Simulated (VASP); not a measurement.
# Sc3InC (Pm-3m) in VASP: notebook

Aim: see how the results for Sc3InC move with the level of theory and the settings. Levels: LDA, PBEsol, PBEsol+D3(BJ). Tasks: relaxation of cell and atoms.

All numbers are computed with VASP 6.6.1; they aren't measurements. Logs are shortened: lines on timing, memory, paths and dates and some standing lists are left out, and cuts for length are marked.

### 1 The cell of the first run

It takes space group Pm-3m (No. 221, cubic). The conventional cell has a = 4.551 Å, b = 4.551 Å, c = 4.551 Å, α = 90.00°, β = 90.00°, γ = 90.00°. Sc (site symmetry 4/mmm) has 2 C at 2.28 Å within 3.0 Å. In (site symmetry m-3m) has 12 Sc at 3.22 Å and 8 C at 3.94 Å within 4.2 Å. C (site symmetry m-3m) has 6 Sc at 2.28 Å within 3.0 Å.

### 2 Relaxation of cell and atoms, LDA

Contents of INCAR:

```
  PREC = Accurate
  ENCUT = 600
  EDIFF = 1E-6
  ISMEAR = 1
  SIGMA = 0.1
  LREAL = F
  LASPH = T
  NELM = 60
  ALGO = Normal
  ISIF = 3
  LWAVE = F
  LCHARG = F
  GGA = CA
  IBRION = 2
  NSW = 80
  EDIFFG = -0.05
```

Contents of KPOINTS:

```
Automatic mesh
0
Gamma
  6 6 6
```

Contents of POSCAR:

```
Sc3InC
1.0
    4.5506200000      0.0000000000      0.0000000000
    0.0000000000      4.5506200000      0.0000000000
    0.0000000000      0.0000000000      4.5506200000
Sc In C
3 1 1
Direct
    0.5000000000      0.0000000000      0.5000000000
    0.0000000000      0.5000000000      0.5000000000
    0.5000000000      0.5000000000      0.0000000000
    0.0000000000      0.0000000000      0.0000000000
    0.5000000000      0.5000000000      0.5000000000
```

Potentials or basis: VASP PAW LDA potentials, release 64 (Sc_sv, In_d, C).

The run is started by

```bash
$ cat potpaw_LDA.64/Sc_sv/POTCAR potpaw_LDA.64/In_d/POTCAR potpaw_LDA.64/C/POTCAR > POTCAR
$ mpirun -np 1 vasp_std > vasp.out
```

OUTCAR:

```text
PREC = Accurate
   ENCUT = 600
   EDIFF = 1E-6
   ISMEAR = 1
   LREAL = F
   LASPH = T
   NELM = 60
   ISIF = 3
   GGA = CA
   IBRION = 2
   NSW = 80
   EDIFFG = -0.05

 ion  position               nearest neighbor table
   1  0.500  0.000  0.500-   5 2.28   5 2.28   4 3.22   2 3.22   3 3.22   4 3.22   2 3.22   3 3.22
                             3 3.22   3 3.22   2 3.22   4 3.22   4 3.22   2 3.22
   2  0.000  0.500  0.500-   5 2.28   5 2.28   4 3.22   1 3.22   3 3.22   4 3.22   1 3.22   4 3.22
                             4 3.22   1 3.22   3 3.22   3 3.22   3 3.22   1 3.22
   3  0.500  0.500  0.000-   5 2.28   5 2.28   4 3.22   1 3.22   1 3.22   2 3.22   2 3.22   1 3.22
                             4 3.22   1 3.22   2 3.22   4 3.22   2 3.22   4 3.22
   4  0.000  0.000  0.000-   1 3.22   2 3.22   3 3.22   1 3.22   2 3.22   2 3.22   3 3.22   2 3.22
                             1 3.22   3 3.22   1 3.22   3 3.22
   5  0.500  0.500  0.500-   1 2.28   2 2.28   3 2.28   3 2.28   1 2.28   2 2.28

  LATTYP: Found a simple cubic cell.
 ALAT       =     4.5506200000

  Lattice vectors:

 A1 = (   4.5506200000,   0.0000000000,   0.0000000000)
 A2 = (   0.0000000000,   4.5506200000,   0.0000000000)
 A3 = (   0.0000000000,   0.0000000000,   4.5506200000)

Analysis of symmetry for initial positions (statically):
=====================================================================
 Subroutine PRICEL returns:
 Original cell was already a primitive cell.

 Routine SETGRP: Setting up the symmetry group for a
 simple cubic supercell.

 Subroutine GETGRP returns: Found 48 space group operations
 (whereof 48 operations were pure point group operations)
 out of a pool of 48 trial point group operations.

The static configuration has the point symmetry O_h .

Analysis of symmetry for dynamics (positions and initial velocities):
=====================================================================
 Subroutine PRICEL returns:
 Original cell was already a primitive cell.

 Routine SETGRP: Setting up the symmetry group for a
 simple cubic supercell.

 Subroutine GETGRP returns: Found 48 space group operations
 (whereof 48 operations were pure point group operations)
 out of a pool of 48 trial point group operations.

The dynamic configuration has the point symmetry O_h .

 Subroutine INISYM returns: Found 48 space group operations
 (whereof 48 operations are pure point group operations),
 and found     1 'primitive' translations

----------------------------------------------------------------------------------------

                                     Primitive cell

  volume of cell :      94.2349

  direct lattice vectors                    reciprocal lattice vectors
     4.550620000  0.000000000  0.000000000     0.219750276  0.000000000  0.000000000
     0.000000000  4.550620000  0.000000000     0.000000000  0.219750276  0.000000000
     0.000000000  0.000000000  4.550620000     0.000000000  0.000000000  0.219750276

  length of vectors
     4.550620000  4.550620000  4.550620000     0.219750276  0.219750276  0.219750276

  position of ions in fractional coordinates (direct lattice)
     0.500000000  0.000000000  0.500000000
     0.000000000  0.500000000  0.500000000
     0.500000000  0.500000000  0.000000000
     0.000000000  0.000000000  0.000000000
     0.500000000  0.500000000  0.500000000

  ion indices of the primitive-cell ions
   primitive index   ion index
                 1           1
                 2           2
                 3           3
                 4           4
                 5           5

----------------------------------------------------------------------------------------

 KPOINTS: Automatic mesh

Automatic generation of k-mesh.
 Grid dimensions read from file:
 generate k-points for:    6    6    6

 Generating k-lattice:

  Cartesian coordinates                     Fractional coordinates (reciprocal lattice)
     0.036625046  0.000000000  0.000000000     0.166666667  0.000000000  0.000000000
     0.000000000  0.036625046  0.000000000     0.000000000  0.166666667  0.000000000
     0.000000000  0.000000000  0.036625046     0.000000000  0.000000000  0.166666667

  Length of vectors
     0.036625046  0.036625046  0.036625046

  Shift w.r.t. Gamma in fractional coordinates (k-lattice)
     0.000000000  0.000000000  0.000000000

 Subroutine IBZKPT returns following result:
 ===========================================

 Found     20 irreducible k-points:

 Following reciprocal coordinates:
            Coordinates               Weight
  0.000000  0.000000  0.000000      1.000000
  0.166667  0.000000  0.000000      6.000000
  0.333333  0.000000  0.000000      6.000000
  0.500000  0.000000  0.000000      3.000000
  0.166667  0.166667  0.000000     12.000000
  0.333333  0.166667  0.000000     24.000000
[... 12 lines left out ...]
  0.500000  0.500000  0.333333      6.000000
  0.500000  0.500000  0.500000      1.000000
   k-points           NKPTS =     20   k-points in BZ     NKDIM =     20   number of bands    NBANDS=     30
   number of dos      NEDOS =    301   number of ions     NIONS =      5
   total plane-waves  NPLWV =  46656
   dimension x,y,z NGX =    36 NGY =   36 NGZ =   36
   dimension x,y,z NGXF=    72 NGYF=   72 NGZF=   72
   ions per type =               3   1   1
   NGX,Y,Z   is equivalent  to a cutoff of  13.15, 13.15, 13.15 a.u.
   NGXF,Y,Z  is equivalent  to a cutoff of  26.30, 26.30, 26.30 a.u.
 SYSTEM =  unknown system
   PREC   = accura    normal or accurate (medium, high low for compatibility)
   ISTART =      0    job   : 0-new  1-cont  2-samecut
   ICHARG =      2    charge: 1-file 2-atom 10-const
   ISPIN  =      1    spin polarized calculation?
   LNONCOLLINEAR =      F non collinear calculations
   LSORBIT =      F    spin-orbit coupling
   LASPH  =      T    aspherical Exc in radial PAW
   ENCUT  =  600.0 eV  44.10 Ry    6.64 a.u.   9.09  9.09  9.09*2*pi/ulx,y,z
   NELM   =     60;   NELMIN=  2; NELMDL= -5     # of ELM steps
   EDIFF  = 0.1E-05   stopping-criterion for ELM
   LREAL  =      F    real-space projection
   EDIFFG = -.5E-01   stopping-criterion for IOM
   NSW    =     80    number of steps for IOM
   IBRION =      2    ionic relax: 0-MD 1-quasi-New 2-CG
   NFREE  =      1    steps in history (QN), initial steepest desc. (CG)
   ISIF   =      3    stress and relaxation
   ISYM   =      2    0-nonsym 1-usesym 2-fastsym
   POTIM  = 0.5000    time-step for ionic-motion
   TEBEG  =    0.0;   TEEND  =   0.0 temperature during run
   PSTRESS=    0.0 pullay stress
   NELECT =      50.0000    total number of electrons
   NUPDOWN=      -1.0000    fix difference up-down
   EMIN   =  10.00;   EMAX   =-10.00  energy-range for DOS
   EFERMI =   0.00;   METHOD = LEGACY
   ISMEAR =     1;   SIGMA  =   0.10  broadening in eV -4-tet -1-fermi 0-gaus
   EFERMI_NEDOS =   21; number of points for ismear=-14 and -15
   IALGO  =     38    algorithm
   IMIX   =      4    mixing-type and parameters
     AMIX     =   0.40;   BMIX     =  1.00
     AMIX_MAG =   1.60;   BMIX_MAG =  1.00
  volume/ion in A,a.u.               =      18.85       127.19
  Fermi-wavevector in a.u.,A,eV,Ry     =   1.325341  2.504531 23.899020  1.756528
  Thomas-Fermi vector in A             =   2.454809
   LORBIT       =      0    0 simple, 1 ext, 2 COOP (PROOUT), +10 PAW based schemes
   GGA     = CA    functional components
   LHFCALC =     F    Hartree Fock is set to
   AEXX    =    0.0000 exact exchange contribution
   IVDW    =     0    specifies the selected vdW correction
   LEPSILON=     F    determine dielectric tensor
   LRPA    =     F    only Hartree local field effects (RPA)
 conjugate gradient relaxation of ions
 non-spin polarized calculation
 Methfessel and Paxton  Order N= 1 SIGMA  =   0.10
  energy-cutoff  :      600.00
  volume of cell :       94.23
 maximum number of plane-waves:      3178
   NGX = 19   NGY = 19   NGZ = 19

--------------------------------------- Ionic step        1  -------------------------------------------

 number of electron      50.0000026 magnetization

 Free energy of the ion-electron system (eV)
  ---------------------------------------------------
  ext. energy  EPLUGINS =         0.00000000
  ---------------------------------------------------
  free energy    TOTEN  =       -37.14850118 eV

  energy without entropy =      -37.14754694  energy(sigma->0) =      -37.14818310

------------------------ aborting loop because EDIFF is reached ----------------------------------------

  FORCE on cell =-STRESS in cart. coord.  units (eV):
  Direction    XX          YY          ZZ          XY          YZ          ZX
  --------------------------------------------------------------------------------------
  -------------------------------------------------------------------------------------
  Total       -3.4762866     -3.4762866     -3.4762866      0.0000000      0.0000000      0.0000000
  in kB      -59.1036693    -59.1036693    -59.1036693      0.0000000      0.0000000      0.0000000
  external PRESSURE =     -59.1036693 kB  Pullay stress =       0.0000000 kB
[... 63 lines left out ...]
  energy  without entropy=      -37.1923691378  energy(sigma->0) =      -37.19306060

--------------------------------------- Ionic step        3  -------------------------------------------

 number of electron      50.0000002 magnetization

 Free energy of the ion-electron system (eV)
  ---------------------------------------------------
  ext. energy  EPLUGINS =         0.00000000
  ---------------------------------------------------
  free energy    TOTEN  =       -37.25338109 eV

  energy without entropy =      -37.25233882  energy(sigma->0) =      -37.25303366

 E-fermi :   5.4722     XC(G=0): -11.2103

 val. band max:        5.4531088012   @ k =   0.1667   0.0000   0.0000
 cond. band min:       5.5596991461   @ k =   0.0000   0.0000   0.0000
 fundamental gap:      0.1065903449
 Fermi energy:         5.4722289204

 k-point     1 :       0.0000    0.0000    0.0000
  band No.  band energies     occupation
      1     -42.7852      2.00000
      2     -42.6818      2.00000
      3     -42.6818      2.00000
      4     -21.9577      2.00000
      5     -21.9577      2.00000
      6     -21.9577      2.00000
[... 681 lines left out ...]
  FREE ENERGIE OF THE ION-ELECTRON SYSTEM (eV)
  ---------------------------------------------------
  free  energy   TOTEN  =       -37.2533810867 eV

  energy  without entropy=      -37.2523388176  energy(sigma->0) =      -37.25303366

 reached required accuracy - stopping structural energy minimisation
```

Run time: 55 s. Hardware: 1 thread of Intel Xeon 6975P-C (Granite Rapids), shared host; peak memory 0.22 GiB.

What came out:

```yaml
Free_energy: -37.2534 eV
Relaxed_volume: 17.77 Å³/atom
Relaxed_cell: a = 4.462 Å, b = 4.462 Å, c = 4.462 Å, α = 90.00°, β = 90.00°, γ = 90.00°
Space_group_after_relaxing_to_0.1_Å: Pm-3m (No. 221)
Energy_gained_by_relaxing: 21.0 meV/atom
Ionic_steps: 3
Pressure_after_relaxing: 0.0 GPa
Band_gap_on_the_k_mesh: zero (bands 25 and 26 overlap by 0.11 eV)
```

Step by step:
| step | energy change (eV) | largest force (eV/Å) | pressure (GPa) | volume (Å³) |
| --- | --- | --- | --- | --- |
| 1 | 0.0000 | 0.0000 | -5.91 | 94.23 |
| 2 | -0.0449 | 0.0000 | 5.31 | 85.07 |
| 3 | -0.1049 | 0.0000 | -0.05 | 88.85 |

Final structure:
```
CELL_PARAMETERS angstrom
4.46216 0.00000 0.00000
0.00000 4.46216 0.00000
0.00000 0.00000 4.46216
ATOMIC_POSITIONS crystal
Sc 0.50000 0.00000 0.50000
Sc 0.00000 0.50000 0.50000
Sc 0.50000 0.50000 0.00000
In 0.00000 0.00000 0.00000
C 0.50000 0.50000 0.50000
```

Levels at points of the mesh, in eV from the Fermi level:
```
           k point  band 23  band 24  band 25  band 26  band 27  band 28
(0.00, 0.00, 0.00)    -0.23    -0.23     0.09     0.09     0.09     2.75
(0.50, 0.00, 0.00)    -1.25    -0.39    -0.39     0.41     0.93     1.87
(0.50, 0.50, 0.00)    -1.16    -1.16    -0.47     1.58     1.58     1.74
(0.50, 0.50, 0.50)    -0.72    -0.72    -0.72     1.60     1.60     1.60
```

Caveat: spin-orbit coupling is left out, which moves the levels of the heavy elements.

### 3 Relaxation of cell and atoms, PBEsol

Contents of INCAR:

```
SYSTEM = Sc3InC
PREC = Accurate ; ENCUT = 600
EDIFF = 1E-7 ; ISMEAR = 1
SIGMA = 0.1 ; LREAL = .FALSE.
LASPH = .TRUE. ; NELM = 80
ALGO = Normal ; ISIF = 3
LWAVE = .FALSE. ; LCHARG = .FALSE.
GGA = PS ; IBRION = 2
NSW = 80 ; EDIFFG = -0.05
```

Contents of KPOINTS:

```
regular mesh
0
G
  6 6 6
  0 0 0
```

POSCAR is that of step 2.

Potentials or basis: VASP PAW PBE potentials, release 64 (Sc_sv, In_d, C).

The run is started by

```bash
$ cat potpaw_PBE.64/Sc_sv/POTCAR potpaw_PBE.64/In_d/POTCAR potpaw_PBE.64/C/POTCAR > POTCAR
$ mpirun -np 1 vasp_std > vasp.out
```

Run time: 65 s. Hardware: 1 thread of Intel Xeon 6975P-C (Granite Rapids), shared host; peak memory 0.25 GiB.

Results (log left out):

```yaml
Free_energy: -36.0610 eV
Relaxed_volume: 18.31 Å³/atom
Relaxed_cell: a = 4.507 Å, b = 4.507 Å, c = 4.507 Å, α = 90.00°, β = 90.00°, γ = 90.00°
Space_group_after_relaxing_to_0.1_Å: Pm-3m (No. 221)
Energy_gained_by_relaxing: 5.0 meV/atom
Ionic_steps: 3
Pressure_after_relaxing: 0.0 GPa
Band_gap_on_the_k_mesh: zero (bands 25 and 26 overlap by 0.14 eV)
```

The path:
```
step  energy change (eV)  largest force (eV/Å)  pressure (GPa)  volume (Å³)
   1              0.0000                0.0000           -2.90        94.23
   2             -0.0123                0.0000            2.25        89.67
   3             -0.0251                0.0000            0.00        91.53
```

Final structure:
```
CELL_PARAMETERS angstrom
4.50661 0.00000 0.00000
0.00000 4.50661 0.00000
0.00000 0.00000 4.50661
ATOMIC_POSITIONS crystal
Sc 0.50000 0.00000 0.50000
Sc 0.00000 0.50000 0.50000
Sc 0.50000 0.50000 0.00000
In 0.00000 0.00000 0.00000
C 0.50000 0.50000 0.50000
```

Levels at points of the mesh, in eV from the Fermi level:
| k point | band 21 | band 22 | band 23 | band 24 | band 25 | band 26 | band 27 | band 28 | band 29 | band 30 |
| --- | --- | --- | --- | --- | --- | --- | --- | --- | --- | --- |
| (0.00, 0.00, 0.00) | -0.97 | -0.97 | -0.24 | -0.24 | 0.11 | 0.11 | 0.11 | 2.65 | 2.65 | 2.65 |
| (0.50, 0.00, 0.00) | -2.15 | -1.31 | -1.31 | -0.40 | -0.40 | 0.43 | 0.88 | 1.84 | 2.25 | 2.75 |
| (0.50, 0.50, 0.00) | -3.66 | -1.84 | -1.15 | -1.15 | -0.45 | 1.54 | 1.54 | 1.73 | 1.73 | 2.23 |
| (0.50, 0.50, 0.50) | -3.56 | -3.56 | -0.82 | -0.82 | -0.82 | 1.56 | 1.56 | 1.56 | 1.82 | 1.82 |

Caveat: the PAW data sets were made with another functional, which shifts forces and pressure a little; spin-orbit coupling is left out, which moves the levels of the heavy elements.

(Part 1 of 2 ends here.)

The gap in the log of VASP goes by the Fermi energy; the results here count the filled bands.